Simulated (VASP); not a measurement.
FeSe2 (strained database structure), PBE single-point calculation: the unnamed code's output and VASP's

```xyz
6
Lattice="4.7826 0.0000 0.0000 0.0000 5.8141 0.0000 0.0000 0.0000 3.5829" Properties=species:S:1:pos:R:3 pbc="T T T"
Fe    0.0000    0.0000    0.0000
Fe    2.3913    2.9070    1.7915
Se    1.0187    2.1496    0.0000
Se    3.7639    3.6645    0.0000
Se    3.4099    0.7574    1.7915
Se    1.3726    5.0566    1.7915
```

The unnamed code printed

```
SCF 1 converged in 7 iterations: F = -30839.408657 eV  dr2 = 2.43e-8
  greatest PAW one-centre occupation: 1.000 electrons in one spin orbital (limit 2), on the Fe atom at site 1 (counted from 0), in its partial waves of l = 0
NSCF: frozen V_eff on 10 k-points
SCF converged after 7 iterations
Free energy (F): -30839.408657 eV
Harris-Foulkes:  -30839.408657 eV  (|F-HF|=1.05e-8)
Internal energy: -30839.408656 eV  (E = F + TS)
E sigma→0 (E₀):  -30839.408657 eV
Entropy (-TS):   -0.000001 eV (-0.000 meV/atom)
Fermi energy:    13.763491 eV
--- Per-component energies (eV) ---
  E_band       = -1814.264558
  E_kinetic    = 1186.045465
  E_local      = -13372.201935  (includes V_loc(G=0)·N_el)
  E_nonlocal   = -1944.861581
  E_hartree    = 6372.034877
  E_xc         = -655.776990
  E_vxc        = -701.167093  (∫ρ·V_xc dr)
  E_paw        = -10379.963950  (= ΣΔE_a)
  E_vpaw       = 273.856340  (= ΣTr[D̂ρ^β])
  E_aug_tail   = -0.000538  (compensation charges beyond the density's cutoff)
  E_ewald      = -12044.684003
  E_smearing   = -0.000001  (= −TS)
  E_closure    = 0.000000  (closes the sum)
  Σ components = -30839.408657   (vs F -30839.408657, Δ=0.00e0)
--- Forces (eV/Å), atoms counted from 1 ---
  atom   1  Fe     0.00000000     0.00000000     0.00000000
  atom   2  Fe     0.00000000     0.00000000     0.00000000
  atom   3  Se     0.25477645    -0.14526962    -0.00000000
  atom   4  Se    -0.25477645     0.14526962     0.00000000
  atom   5  Se     0.25477645     0.14526962    -0.00000000
  atom   6  Se    -0.25477645    -0.14526962     0.00000000
  max |Σ_I F_I| component: 1.11e-16 eV/Å
--- Stress (GPa, compression-positive) ---
        1.229986       0.000000      -0.000000
        0.000000      -1.278652       0.000000
       -0.000000       0.000000       0.558666
  P = ⅓ Tr σ = 0.1700 GPa (1.700 kbar)
--- Band table (eV; the first three rows and the last of 60) ---
  k-point 0: bands = ["-72.9650", "-72.9650", "-39.1502", "-39.1497", "-39.0545", "-39.0543", "-38.9970", "-38.9964", "-34.9309", "-34.9298", "-34.8907", "-34.8894", "-34.8890", "-34.8868", "-34.8790", "-34.8779", "-34.8681", "-34.8650", "-34.8563", "-34.8552", "-34.7715", "-34.7711", "-34.7702", "-34.7697", "-34.7681", "-34.7673", "-34.7654", "-34.7654", "-2.5723", "-0.3924", "0.7029", "1.3094", "6.5285", "7.7996", "8.8311", "8.9748", "10.0167", "10.1054", "10.2730", "10.4749", "10.5144", "12.3126", "12.5813", "12.7195", "12.7273", "12.7528", "12.7928", "13.1380", "14.4328", "14.7319", "16.1426", "16.3096", "16.6443"]
  k-point 1: bands = ["-72.9650", "-72.9650", "-39.1501", "-39.1497", "-39.0545", "-39.0543", "-38.9976", "-38.9970", "-34.9308", "-34.9298", "-34.8907", "-34.8895", "-34.8890", "-34.8869", "-34.8789", "-34.8778", "-34.8681", "-34.8653", "-34.8562", "-34.8552", "-34.7712", "-34.7709", "-34.7701", "-34.7696", "-34.7685", "-34.7677", "-34.7654", "-34.7652", "-2.4496", "-0.3859", "0.7634", "1.3293", "6.6865", "7.8105", "8.8381", "8.8804", "9.4408", "10.0461", "10.1511", "10.5231", "10.6962", "11.5660", "12.3459", "12.5604", "12.6786", "12.7113", "13.2575", "13.3287", "14.5032", "14.7697", "15.7029", "16.1053", "16.3510"]
  k-point 2: bands = ["-72.9649", "-72.9649", "-39.1500", "-39.1496", "-39.0545", "-39.0543", "-38.9989", "-38.9985", "-34.9304", "-34.9296", "-34.8907", "-34.8897", "-34.8889", "-34.8873", "-34.8786", "-34.8778", "-34.8680", "-34.8659", "-34.8559", "-34.8551", "-34.7705", "-34.7704", "-34.7697", "-34.7695", "-34.7693", "-34.7689", "-34.7652", "-34.7650", "-2.1010", "-0.4201", "0.9247", "1.3687", "7.1351", "7.6018", "8.6208", "8.8777", "8.9585", "9.6426", "9.8282", "10.4026", "10.5470", "11.1357", "12.1313", "12.3371", "12.6105", "12.7268", "13.3508", "13.4242", "14.6522", "14.7516", "14.8193", "15.7190", "15.8143"]
  k-point 59: bands = ["-72.9648", "-72.9648", "-39.1497", "-39.1497", "-39.0545", "-39.0545", "-39.0007", "-39.0007", "-34.9297", "-34.9297", "-34.8901", "-34.8901", "-34.8894", "-34.8894", "-34.8769", "-34.8769", "-34.8668", "-34.8668", "-34.8560", "-34.8560", "-34.7718", "-34.7718", "-34.7682", "-34.7682", "-34.7678", "-34.7678", "-34.7661", "-34.7661", "-0.5341", "-0.5341", "0.6519", "0.6519", "6.9692", "6.9692", "7.0155", "7.0155", "10.1869", "10.1869", "10.6610", "10.6610", "11.1471", "11.1471", "12.2113", "12.2113", "13.0169", "13.0169", "13.1007", "13.1007", "14.6871", "14.6871", "15.2555", "15.2555", "15.6256"]
```

Each program uses its own PAW datasets. VASP's cell holds 40 valence electrons and the unnamed code's 96. The unnamed code's stress includes a Pulay correction; VASP's doesn't.

Question: What does VASP give for the same cell and level of theory?

Answer: gap between bands v and c 0.31 eV; least direct gap 0.82 eV; pressure 0.4 GPa; largest force 0.27 eV/Å.

From OUTCAR

```
k-points           NKPTS =     60   k-points in BZ     NKDIM =     60   number of bands    NBANDS=     29

   NELECT =      40.0000    total number of electrons

   dimension x,y,z NGX =    36 NGY =   48 NGZ =   28
   dimension x,y,z NGXF=    72 NGYF=   96 NGZF=   56

  energy-cutoff  :      520.00
  volume of cell :       99.63
      direct lattice vectors                 reciprocal lattice vectors
     4.782560541  0.000000000  0.000000000     0.209093014  0.000000000  0.000000000
     0.000000000  5.814061879  0.000000000     0.000000000  0.171996793  0.000000000
     0.000000000  0.000000000  3.582941538     0.000000000  0.000000000  0.279100284

 k-points in reciprocal lattice and weights: KPOINTS created by Atomic Simulation Env
   0.00000000  0.00000000  0.00000000       0.005
   0.16666667  0.00000000  0.00000000       0.010
   0.33333333  0.00000000  0.00000000       0.010
   0.50000000  0.00000000  0.00000000       0.005
   0.00000000  0.25000000  0.00000000       0.010
   0.16666667  0.25000000  0.00000000       0.021
   0.33333333  0.25000000  0.00000000       0.021
   0.50000000  0.25000000  0.00000000       0.010
   ...

 E-fermi :   6.2491

 k-point     1 :       0.0000    0.0000    0.0000
  band No.  band energies     occupation
      1     -10.0640      2.00000
      2      -7.8900      2.00000
      3      -6.7936      2.00000
      4      -6.1858      2.00000
      5      -0.9621      2.00000
      6       0.3092      2.00000
      7       1.3358      2.00000
      8       1.4817      2.00000
      9       2.5232      2.00000
     10       2.6066      2.00000
     11       2.7767      2.00000
     12       2.9780      2.00000
     13       3.0228      2.00000
     14       4.8084      2.00000
     15       5.0672      2.00000
     16       5.2148      2.00000
     17       5.2298      2.00000
     18       5.2362      2.00000
     19       5.2768      2.00000
     20       5.6174      2.00000
     21       6.9013      0.00000
     22       7.2417      0.00000
     23       8.6548      0.00000
     24       8.7818      0.00000
     25       9.1184      0.00000
     26       9.2437      0.00000
     27      10.9992      0.00000
     28      11.1973      0.00000
     29      12.7949      0.00000

 k-point     2 :       0.1667    0.0000    0.0000
  band No.  band energies     occupation
      1      -9.9150      2.00000
      2      -7.8737      2.00000
      3      -6.8090      2.00000
      4      -6.5782      2.00000
      5      -0.2974      2.00000
      6      -0.0455      2.00000
      7       0.1459      2.00000
      8       2.3405      2.00000
      9       2.3717      2.00000
     10       2.8342      2.00000
     11       3.1257      2.00000
     12       3.2162      2.00000
     13       3.2268      2.00000
     14       4.9507      2.00000
     15       4.9746      2.00000
     16       5.1485      2.00000
     17       5.1640      2.00000
     18       5.2529      2.00000
     19       5.4883      2.00000
     20       5.6736      2.00000
     21       7.0086      0.00000
     22       7.4367      0.00000
     23       8.0551      0.00000
     24       8.6056      0.00000
     25       8.6704      0.00000
     26       9.2214      0.00000
     27      10.9390      0.00000
     28      11.5239      0.00000
     29      12.0534      0.00000

 k-point     3 :       0.3333    0.0000    0.0000
  band No.  band energies     occupation
      1      -9.4796      2.00000
      2      -8.0956      2.00000
      3      -7.0739      2.00000
      4      -6.8808      2.00000
      5      -0.6800      2.00000
      6      -0.6308      2.00000
      7       1.2176      2.00000
      8       2.2474      2.00000
      9       2.5531      2.00000
     10       2.6859      2.00000
     11       3.3132      2.00000
     12       3.6786      2.00000
     13       4.3989      2.00000
     14       4.6155      2.00000
     15       4.6697      2.00000
     16       5.1970      2.00000
     17       5.3051      2.00000
     18       5.3106      2.00000
     19       5.4563      2.00000
     20       6.0824      1.99952
     21       7.3664      0.00000
     22       7.3849      0.00000
     23       7.8051      0.00000
     24       7.8639      0.00000
     25       8.3383      0.00000
     26       9.0814      0.00000
     27      11.0581      0.00000
     28      11.2341      0.00000
     29      12.0199      0.00000

 ...

  Total        0.8744471     -0.6506258      0.4859956      0.0000000      0.0000000      0.0000000
  in kB       14.0625560    -10.4631387      7.8156137      0.0000000      0.0000000      0.0000000
  external PRESSURE =       3.8050103 kB  Pullay stress =       0.0000000 kB

 POSITION                                       TOTAL-FORCE (eV/Angst)
 -----------------------------------------------------------------------------------
      0.00000      0.00000      0.00000         0.000000      0.000000      0.000000
      2.39128      2.90703      1.79147         0.000000      0.000000      0.000000
      1.01865      2.14959      0.00000         0.236497     -0.139314     -0.000000
      3.76391      3.66447      0.00000        -0.236497      0.139314      0.000000
      3.40993      0.75744      1.79147         0.236497      0.139314     -0.000000
      1.37263      5.05662      1.79147        -0.236497     -0.139314      0.000000
 -----------------------------------------------------------------------------------
    total drift:                                0.000000      0.000000      0.000000

  FREE ENERGIE OF THE ION-ELECTRON SYSTEM (eV)
  ---------------------------------------------------
  free  energy   TOTEN  =       -32.6394387213 eV

  energy  without entropy=      -32.6394368247  energy(sigma->0) =      -32.63943777
```

Time and hardware: the PBE single point behind this (6 atoms in its input) took 3.1 min of wall time on one MPI rank of Intel Xeon Platinum 8488C. The command was `mpirun -np 1 vasp_std`. The host was shared, so the time is rough.
